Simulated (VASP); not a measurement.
# NiTe2 (P-3m1) in VASP: relaxation of shape and atoms at fixed volume with PBEsol

Aim: the relaxation of shape and atoms at fixed volume of NiTe2 with PBEsol.

All numbers are computed with VASP 6.6.1; they aren't measurements. Logs are shortened: lines on timing, memory, paths and dates and some standing lists are left out, and cuts for length are marked.

## (1) The cell of the first run

The structure is trigonal, space group P-3m1 (No. 164). Conventional cell: a = 3.886 Å, b = 3.886 Å, c = 5.306 Å, α = 90.00°, β = 90.00°, γ = 120.00°. Ni (site symmetry -3m) has 6 Te at 2.60 Å within 3.4 Å. Within 3.6 Å of Te (site symmetry 3m) lie 3 Ni at 2.60 Å and 6 Te at 3.45 to 3.50 Å.

## (2) Relaxation of shape and atoms at fixed volume, PBEsol (23.13 Å³/atom)

Input file INCAR:

```
PREC = Accurate ; ENCUT = 600
EDIFF = 1E-7 ; ISMEAR = 0
SIGMA = 0.1 ; LREAL = False
LASPH = True ; NELM = 60
ALGO = Normal ; ISIF = 4
LWAVE = False ; LCHARG = False
GGA = PS ; IBRION = 2
NSW = 50 ; EDIFFG = -0.01
```

Input file KPOINTS:

```
regular mesh
0
Gamma
  12 12 8
```

Input file POSCAR:

```
NiTe2
1.0
    3.8855371883      0.0000000000      0.0000000000
   -1.9427685941      3.3649739124      0.0000000000
    0.0000000000      0.0000000000      5.3063676540
Ni Te
1 2
Direct
    0.0000000000      0.0000000000      0.0000000000
    0.3333333333      0.6666666667      0.2464105064
    0.6666666667      0.3333333333      0.7535894936
```

Potentials or basis: VASP PAW PBE potentials, release 64 (Ni, Te).

Launch:

```sh
> cat potpaw_PBE.64/Ni/POTCAR potpaw_PBE.64/Te/POTCAR > POTCAR
> mpirun -np 1 vasp_std > vasp.out
```

OUTCAR:

```text
PREC = Accurate
   ENCUT = 600
   EDIFF = 1E-7
   ISMEAR = 0
   LREAL = False
   LASPH = True
   NELM = 60
   ISIF = 4
   GGA = PS
   IBRION = 2
   NSW = 50
   EDIFFG = -0.01

 ion  position               nearest neighbor table
   1  0.000  0.000  0.000-   2 2.60   3 2.60   2 2.60   3 2.60   3 2.60   2 2.60
   2  0.333  0.667  0.246-   1 2.60   1 2.60   1 2.60   3 3.45   3 3.45   3 3.45   3 3.50   3 3.50
                             3 3.50
   3  0.667  0.333  0.754-   1 2.60   1 2.60   1 2.60   2 3.45   2 3.45   2 3.45   2 3.50   2 3.50
                             2 3.50

  LATTYP: Found a hexagonal cell.
 ALAT       =     3.8855371883
 C/A-ratio  =     1.3656715653

  Lattice vectors:

 A1 = (   3.8855371883,   0.0000000000,   0.0000000000)
 A2 = (  -1.9427685941,   3.3649739124,   0.0000000000)
 A3 = (   0.0000000000,   0.0000000000,   5.3063676540)

Analysis of symmetry for initial positions (statically):
=====================================================================
 Subroutine PRICEL returns:
 Original cell was already a primitive cell.

 Routine SETGRP: Setting up the symmetry group for a
 hexagonal supercell.

 Subroutine GETGRP returns: Found 12 space group operations
 (whereof 12 operations were pure point group operations)
 out of a pool of 24 trial point group operations.

The static configuration has the point symmetry D_3d.

Analysis of symmetry for dynamics (positions and initial velocities):
=====================================================================
 Subroutine PRICEL returns:
 Original cell was already a primitive cell.

 Routine SETGRP: Setting up the symmetry group for a
 hexagonal supercell.

 Subroutine GETGRP returns: Found 12 space group operations
 (whereof 12 operations were pure point group operations)
 out of a pool of 24 trial point group operations.

The dynamic configuration has the point symmetry D_3d.

 Subroutine INISYM returns: Found 12 space group operations
 (whereof 12 operations are pure point group operations),
 and found     1 'primitive' translations

----------------------------------------------------------------------------------------

                                     Primitive cell

  volume of cell :      69.3793

  direct lattice vectors                    reciprocal lattice vectors
     3.885537188  0.000000000  0.000000000     0.257364671  0.148589562  0.000000000
    -1.942768594  3.364973912  0.000000000     0.000000000  0.297179124  0.000000000
     0.000000000  0.000000000  5.306367654     0.000000000  0.000000000  0.188452830

  length of vectors
     3.885537188  3.885537188  5.306367654     0.297179124  0.297179124  0.188452830

  position of ions in fractional coordinates (direct lattice)
     0.000000000  0.000000000  0.000000000
     0.333333333  0.666666667  0.246410506
     0.666666667  0.333333333  0.753589494

  ion indices of the primitive-cell ions
   primitive index   ion index
                 1           1
                 2           2
                 3           3

----------------------------------------------------------------------------------------

 KPOINTS: regular mesh

Automatic generation of k-mesh.
 Grid dimensions read from file:
 generate k-points for:   12   12    8

 Generating k-lattice:

  Cartesian coordinates                     Fractional coordinates (reciprocal lattice)
     0.021447056  0.012382464  0.000000000     0.083333333  0.000000000  0.000000000
     0.000000000  0.024764927  0.000000000     0.000000000  0.083333333  0.000000000
     0.000000000  0.000000000  0.023556604     0.000000000  0.000000000  0.125000000

  Length of vectors
     0.024764927  0.024764927  0.023556604

  Shift w.r.t. Gamma in fractional coordinates (k-lattice)
     0.000000000  0.000000000  0.000000000

 Subroutine IBZKPT returns following result:
 ===========================================

 Found    131 irreducible k-points:

 Following reciprocal coordinates:
            Coordinates               Weight
  0.000000  0.000000  0.000000      1.000000
  0.083333  0.000000  0.000000      6.000000
  0.166667  0.000000  0.000000      6.000000
  0.250000  0.000000  0.000000      6.000000
  0.333333  0.000000  0.000000      6.000000
  0.416667  0.000000  0.000000      6.000000
[... 16 lines left out ...]
  0.166667  0.000000  0.125000      6.000000
  0.000000  0.166667  0.125000      6.000000
 [... further k-points ...]
   k-points           NKPTS =    131   k-points in BZ     NKDIM =    131   number of bands    NBANDS=     15
   number of dos      NEDOS =    301   number of ions     NIONS =      3
   total plane-waves  NPLWV =  43008
   dimension x,y,z NGX =    32 NGY =   32 NGZ =   42
   dimension x,y,z NGXF=    64 NGYF=   64 NGZF=   84
   ions per type =               1   2
   NGX,Y,Z   is equivalent  to a cutoff of  13.69, 13.69, 13.16 a.u.
   NGXF,Y,Z  is equivalent  to a cutoff of  27.38, 27.38, 26.32 a.u.
 SYSTEM =  unknown system
   PREC   = accura    normal or accurate (medium, high low for compatibility)
   ISTART =      0    job   : 0-new  1-cont  2-samecut
   ICHARG =      2    charge: 1-file 2-atom 10-const
   ISPIN  =      1    spin polarized calculation?
   LNONCOLLINEAR =      F non collinear calculations
   LSORBIT =      F    spin-orbit coupling
   LASPH  =      T    aspherical Exc in radial PAW
   ENCUT  =  600.0 eV  44.10 Ry    6.64 a.u.   7.76  7.76 10.60*2*pi/ulx,y,z
   NELM   =     60;   NELMIN=  2; NELMDL= -5     # of ELM steps
   EDIFF  = 0.1E-06   stopping-criterion for ELM
   LREAL  =      F    real-space projection
   EDIFFG = -.1E-01   stopping-criterion for IOM
   NSW    =     50    number of steps for IOM
   IBRION =      2    ionic relax: 0-MD 1-quasi-New 2-CG
   NFREE  =      1    steps in history (QN), initial steepest desc. (CG)
   ISIF   =      4    stress and relaxation
   ISYM   =      2    0-nonsym 1-usesym 2-fastsym
   POTIM  = 0.5000    time-step for ionic-motion
   TEBEG  =    0.0;   TEEND  =   0.0 temperature during run
   PSTRESS=    0.0 pullay stress
   NELECT =      22.0000    total number of electrons
   NUPDOWN=      -1.0000    fix difference up-down
   EMIN   =  10.00;   EMAX   =-10.00  energy-range for DOS
   EFERMI =   0.00;   METHOD = LEGACY
   ISMEAR =     0;   SIGMA  =   0.10  broadening in eV -4-tet -1-fermi 0-gaus
   EFERMI_NEDOS =   21; number of points for ismear=-14 and -15
   IALGO  =     38    algorithm
   IMIX   =      4    mixing-type and parameters
     AMIX     =   0.40;   BMIX     =  1.00
     AMIX_MAG =   1.60;   BMIX_MAG =  1.00
  volume/ion in A,a.u.               =      23.13       156.06
  Fermi-wavevector in a.u.,A,eV,Ry     =   1.116364  2.109621 16.956503  1.246268
  Thomas-Fermi vector in A             =   2.252977
   LORBIT       =      0    0 simple, 1 ext, 2 COOP (PROOUT), +10 PAW based schemes
   GGA     = PS    functional components
   LHFCALC =     F    Hartree Fock is set to
   AEXX    =    0.0000 exact exchange contribution
   IVDW    =     0    specifies the selected vdW correction
   LEPSILON=     F    determine dielectric tensor
   LRPA    =     F    only Hartree local field effects (RPA)
 conjugate gradient relaxation of ions
 non-spin polarized calculation
 Gauss-broadening in eV      SIGMA  =   0.10
  energy-cutoff  :      600.00
  volume of cell :       69.38
 maximum number of plane-waves:      2350
 NGX is ok and might be reduce to    32
   NGX = 15   NGY = 15   NGZ = 21

--------------------------------------- Ionic step        1  -------------------------------------------

 number of electron      21.9999999 magnetization

 Free energy of the ion-electron system (eV)
  ---------------------------------------------------
  ext. energy  EPLUGINS =         0.00000000
  ---------------------------------------------------
  free energy    TOTEN  =       -13.94917739 eV

  energy without entropy =      -13.93969958  energy(sigma->0) =      -13.94443848

------------------------ aborting loop because EDIFF is reached ----------------------------------------

  FORCE on cell =-STRESS in cart. coord.  units (eV):
  Direction    XX          YY          ZZ          XY          YZ          ZX
  --------------------------------------------------------------------------------------
  -------------------------------------------------------------------------------------
  Total       -1.6808814     -1.6808814     -1.4829252     -0.0000000     -0.0000000      0.0000000
  in kB      -38.8166053    -38.8166053    -34.2452016     -0.0000000     -0.0000000      0.0000000
  external PRESSURE =     -37.2928041 kB  Pullay stress =       0.0000000 kB
[... 170 lines left out ...]
  energy  without entropy=      -13.9456413018  energy(sigma->0) =      -13.95014856

--------------------------------------- Ionic step        6  -------------------------------------------

 number of electron      22.0000002 magnetization

 Free energy of the ion-electron system (eV)
  ---------------------------------------------------
  ext. energy  EPLUGINS =         0.00000000
  ---------------------------------------------------
  free energy    TOTEN  =       -13.95471753 eV

  energy without entropy =      -13.94578236  energy(sigma->0) =      -13.95024994

 E-fermi :   7.7791     XC(G=0): -10.4727

 val. band max:        7.7700787413   @ k =   0.0000   0.0000   0.2500
 cond. band min:       7.7954762608   @ k =   0.4167   0.0833   0.0000
 fundamental gap:      0.0253975195
 Fermi energy:         7.7791444080

 k-point     1 :       0.0000    0.0000    0.0000
  band No.  band energies     occupation
      1      -5.9723      2.00000
      2      -2.7469      2.00000
      3       1.7866      2.00000
      4       4.1003      2.00000
      5       4.1003      2.00000
      6       5.5958      2.00000
      7       5.5958      2.00000
      8       6.1035      2.00000
      9       8.0214      0.00061
     10       8.0214      0.00061
     11       8.7774      0.00000
     12       8.7774      0.00000
     13       9.8673      0.00000
     14      11.3936      0.00000
     15      13.1456      0.00000
[... 397 lines left out ...]
 k-point    24 :       0.0000    0.1667    0.1250
  band No.  band energies     occupation
      1      -5.6065      2.00000
      2      -2.8849      2.00000
      3       2.3318      2.00000
      4       3.9409      2.00000
      5       4.1517      2.00000
      6       5.1155      2.00000
      7       5.4860      2.00000
      8       5.8941      2.00000
      9       6.4847      2.00000
     10       7.2582      2.00000
     11       8.2529      0.00000
     12       9.0587      0.00000
     13       9.2290      0.00000
     14      11.9825      0.00000
     15      13.5618      0.00000

 [... further k-points ...]

------------------------ aborting loop because EDIFF is reached ----------------------------------------

  FORCE on cell =-STRESS in cart. coord.  units (eV):
  Direction    XX          YY          ZZ          XY          YZ          ZX
  --------------------------------------------------------------------------------------
  -------------------------------------------------------------------------------------
  Total       -1.1975031     -1.1975031     -1.1964168     -0.0000000      0.0000000     -0.0000000
  in kB      -27.6539458    -27.6539458    -27.6288607     -0.0000000      0.0000000     -0.0000000
  external PRESSURE =     -27.6455841 kB  Pullay stress =       0.0000000 kB
[... 18 lines left out ...]
  FREE ENERGIE OF THE ION-ELECTRON SYSTEM (eV)
  ---------------------------------------------------
  free  energy   TOTEN  =       -13.9547175291 eV

  energy  without entropy=      -13.9457823573  energy(sigma->0) =      -13.95024994

 reached required accuracy - stopping structural energy minimisation
```

Run time: 8.6 min. Hardware: 1 thread of Intel Xeon Platinum 8488C (Sapphire Rapids), shared host; peak memory 0.34 GiB.

What came out:

```
Free energy               : -13.9547 eV
Energy gained by relaxing : 1.8 meV/atom
Ionic steps               : 6
Pressure after relaxing   : -2.8 GPa
Band gap on the k mesh    : zero (bands 11 and 12 overlap by 1.51 eV)
```

Step by step:
```
step  energy change (eV)  largest force (eV/Å)  pressure (GPa)  volume (Å³)
   1              0.0000                0.1735           -3.73        69.38
   2             -0.0028                0.1120           -3.45        69.38
   3             -0.0051                0.0018           -2.90        69.38
   4             -0.0052                0.0194           -2.80        69.38
   5             -0.0055                0.0079           -2.79        69.38
   6             -0.0055                0.0002           -2.76        69.38
```

Final structure:
```yaml
crystal:
  lattice:
    - [3.86450, 0.00000, 0.00000]
    - [-1.93225, 3.34676, 0.00000]
    - [0.00000, 0.00000, 5.36429]
  atoms:
    - { symbol: Ni, position: [0.00000, 0.00000, 0.00000] }
    - { symbol: Te, position: [0.33333, 0.66667, 0.24167] }
    - { symbol: Te, position: [0.66667, 0.33333, 0.75833] }
```

Caveat: the PAW data sets were made with another functional, which shifts forces and pressure a little; spin-orbit coupling is left out, which moves the levels of the heavy elements.

The gap in the log of VASP goes by the Fermi energy; the results here count the filled bands.